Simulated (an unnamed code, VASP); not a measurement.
# HfO2 (P2_1/c): VASP beside the unnamed code

One calculation is typed for both programs; each brings its own data sets. How far apart do they land? The cell is taken from a series of runs on this material, whose earlier steps may have relaxed, scaled, displaced or heated it; both programs get it as it stands.

Main program and level: unnamed code; plane waves, with VASP 6.6.1 beside it; r2SCAN.

## Step 1: The structure

It takes space group P2_1/c (No. 14, monoclinic). The conventional cell has a = 5.115 Å, b = 5.181 Å, c = 5.297 Å, α = 90.00°, β = 99.46°, γ = 90.00°. Nearest to Hf lie 7 O at 2.04 to 2.25 Å. O has 4 Hf at 2.14 to 2.25 Å nearest. O has 3 Hf at 2.04 to 2.14 Å nearest. Farther neighbours and most contacts between anions are not listed.

## Step 2: VASP: single point, r2SCAN

A single point takes one fixed geometry, so differences don't come from the geometry; what else differs is listed under the comparison.

Lines of VASP's logs that name or quote its potential files are left out.

INCAR

```
SYSTEM = HfO2
PREC = Accurate
ENCUT = 580
EDIFF = 1E-06
NELM = 120
ISMEAR = -1
SIGMA = 0.01
LREAL = .FALSE.
ALGO = Normal
METAGGA = R2SCAN
LASPH = .TRUE.
NBANDS = 112
LORBIT = 11
LWAVE = .FALSE.
LCHARG = .FALSE.
ISIF = 2
ISYM = 2
GGA_COMPAT = .FALSE.
EFERMI = MIDGAP
LMIXTAU = .TRUE.
KPAR = 4
```

POSCAR

```
HfO2
1.0
   10.2294504900      0.0000000000      0.0087819200
    0.0000000000      5.1813143350      0.0000000000
   -0.8752188000      0.0000000000      5.2238375700
Hf O
8 16
Direct
    0.1380886700      0.4581728400      0.7082614200
    0.3619113300      0.9581728400      0.7917385800
    0.3619113300      0.5418271600      0.2917385800
    0.1380886700      0.0418271600      0.2082614200
    0.6380886700      0.4581728400      0.7082614200
    0.8619113300      0.9581728400      0.7917385800
    0.8619113300      0.5418271600      0.2917385800
    0.6380886700      0.0418271600      0.2082614200
    0.2239984850      0.7423715700      0.9784219200
    0.2760015150      0.2423715700      0.5215780800
    0.2760015150      0.2576284300      0.0215780800
    0.2239984850      0.7576284300      0.4784219200
    0.0349713350      0.3334753600      0.3442632200
    0.4650286650      0.8334753600      0.1557367800
    0.4650286650      0.6665246400      0.6557367800
    0.0349713350      0.1665246400      0.8442632200
    0.7239984850      0.7423715700      0.9784219200
    0.7760015150      0.2423715700      0.5215780800
    0.7760015150      0.2576284300      0.0215780800
    0.7239984850      0.7576284300      0.4784219200
    0.5349713350      0.3334753600      0.3442632200
    0.9650286650      0.8334753600      0.1557367800
    0.9650286650      0.6665246400      0.6557367800
    0.5349713350      0.1665246400      0.8442632200
```

KPOINTS

```
Points of the shifted mesh
32
Reciprocal
 0.2500000000  0.1250000000  0.1250000000 1
 0.2500000000  0.1250000000  0.3750000000 1
 0.2500000000  0.1250000000  0.6250000000 1
 0.2500000000  0.1250000000  0.8750000000 1
 0.2500000000  0.3750000000  0.1250000000 1
 0.2500000000  0.3750000000  0.3750000000 1
 0.2500000000  0.3750000000  0.6250000000 1
 0.2500000000  0.3750000000  0.8750000000 1
 0.2500000000  0.6250000000  0.1250000000 1
 0.2500000000  0.6250000000  0.3750000000 1
 0.2500000000  0.6250000000  0.6250000000 1
 0.2500000000  0.6250000000  0.8750000000 1
 0.2500000000  0.8750000000  0.1250000000 1
 0.2500000000  0.8750000000  0.3750000000 1
 0.2500000000  0.8750000000  0.6250000000 1
 0.2500000000  0.8750000000  0.8750000000 1
 0.7500000000  0.1250000000  0.1250000000 1
 0.7500000000  0.1250000000  0.3750000000 1
 0.7500000000  0.1250000000  0.6250000000 1
 0.7500000000  0.1250000000  0.8750000000 1
 0.7500000000  0.3750000000  0.1250000000 1
 0.7500000000  0.3750000000  0.3750000000 1
 0.7500000000  0.3750000000  0.6250000000 1
 0.7500000000  0.3750000000  0.8750000000 1
 0.7500000000  0.6250000000  0.1250000000 1
 0.7500000000  0.6250000000  0.3750000000 1
 0.7500000000  0.6250000000  0.6250000000 1
 0.7500000000  0.6250000000  0.8750000000 1
 0.7500000000  0.8750000000  0.1250000000 1
 0.7500000000  0.8750000000  0.3750000000 1
 0.7500000000  0.8750000000  0.6250000000 1
 0.7500000000  0.8750000000  0.8750000000 1
```

The projector-augmented-wave data sets are Hf_pv and O (PBE family, release 64).

Started as:

```
mpirun -np 4 vasp_std
```

The log of the run:

```text
[banner, memory and clock lines left out]
running    4 mpi-ranks, on    1 nodes
 distrk:  each k-point on    1 cores,    4 groups
 distr:  one band on    1 cores,    1 groups

 POSCAR found type information on POSCAR HfO
 POSCAR found :  2 types and      24 ions
|                                                                             |
|               ----> ADVICE to this user running VASP <----                  |
|                                                                             |
|     You have a (more or less) 'large supercell' and for larger cells it     |
|     might be more efficient to use real-space projection operators.         |
|     Therefore, try LREAL= Auto in the INCAR file.                           |
|     Mind: For very accurate calculation, you might also keep the            |
|     reciprocal projection scheme (i.e. LREAL=.FALSE.).                      |
|                                                                             |

|                                                                             |
|               ----> ADVICE to this user running VASP <----                  |
|                                                                             |
|     You enforced a specific xc type in the INCAR file but a different       |
|     [... a line on the potential file left out ...]
|     I HOPE YOU KNOW WHAT YOU ARE DOING!                                     |
|                                                                             |

 LDA part: xc-table for (None), standard interpolation
 POSCAR, INCAR and KPOINTS ok, starting setup
 FFT: planning ... GRIDC
 FFT: planning ... GRID_SOFT
 FFT: planning ... GRID
 WAVECAR not read
 entering main loop
       N       E                     dE             d eps       ncg     rms          rms(c)
DAV:   1     0.931887887353E+03    0.93189E+03   -0.10836E+05  7168   0.176E+03
DAV:   2    -0.549232118018E+03   -0.14811E+04   -0.14147E+04  8672   0.450E+02
DAV:   3    -0.643276790883E+03   -0.94045E+02   -0.93407E+02  8528   0.997E+01
DAV:   4    -0.644921177761E+03   -0.16444E+01   -0.16389E+01  8560   0.140E+01
DAV:   5    -0.644957257867E+03   -0.36080E-01   -0.36038E-01  8424   0.191E+00    0.163E+02
DAV:   6    -0.582202949033E+03    0.62754E+02   -0.15574E+02  8448   0.354E+01    0.127E+02
DAV:   7    -0.553701951531E+03    0.28501E+02   -0.23273E+01  8168   0.166E+01    0.280E+01
DAV:   8    -0.569841362992E+03   -0.16139E+02   -0.17775E+01  7864   0.148E+01    0.209E+01
DAV:   9    -0.541461713011E+03    0.28380E+02   -0.21481E+01  7856   0.139E+01    0.339E+01
DAV:  10    -0.550553792097E+03   -0.90921E+01   -0.13122E+01  7880   0.116E+01    0.498E+00
DAV:  11    -0.550185544685E+03    0.36825E+00   -0.24568E-01  8584   0.212E+00    0.106E+00
DAV:  12    -0.550157351344E+03    0.28193E-01   -0.17398E-02  8280   0.458E-01    0.429E-01
DAV:  13    -0.550386346976E+03   -0.22900E+00   -0.45270E-02  7680   0.950E-01    0.118E+00
DAV:  14    -0.550416709027E+03   -0.30362E-01   -0.26623E-02  7584   0.856E-01    0.939E-01
[...]
DAV:  18    -0.550432681581E+03   -0.18328E-02   -0.56796E-04  7600   0.120E-01    0.876E-02
DAV:  19    -0.550432665964E+03    0.15617E-04   -0.15268E-05  8032   0.182E-02    0.827E-02
DAV:  20    -0.550432699091E+03   -0.33128E-04   -0.25424E-06  6552   0.776E-03    0.811E-02
DAV:  21    -0.550432735005E+03   -0.35914E-04   -0.16305E-05  7672   0.183E-02    0.375E-02
DAV:  22    -0.550432746183E+03   -0.11178E-04   -0.55055E-06  6880   0.974E-03    0.116E-02
DAV:  23    -0.550432751306E+03   -0.51234E-05   -0.71793E-07  4776   0.430E-03    0.910E-03
DAV:  24    -0.550432752740E+03   -0.14332E-05   -0.67406E-07  4408   0.384E-03    0.292E-03
DAV:  25    -0.550432752865E+03   -0.12564E-06   -0.21700E-07  4208   0.233E-03
   1 F= -.55043275E+03 E0= -.55043275E+03  d E =0.000000E+00
```

(Part 1 of 2 ends here.)

[Lines on the potential files, build, host, timing and source positions are cut from VASP's logs without a mark.]

[Logs are printed without paths, hosts, clocks, repeated set-up lines and the standing remarks that a program may print on its own settings, such as how far it seeks lower states.]

[Hosts, paths, dates, database ids (printed as entryN), source tags and the programs' standing remarks are cut or masked in the printed files.]

[VASP runs that did not converge can be left out without a line of their own.]
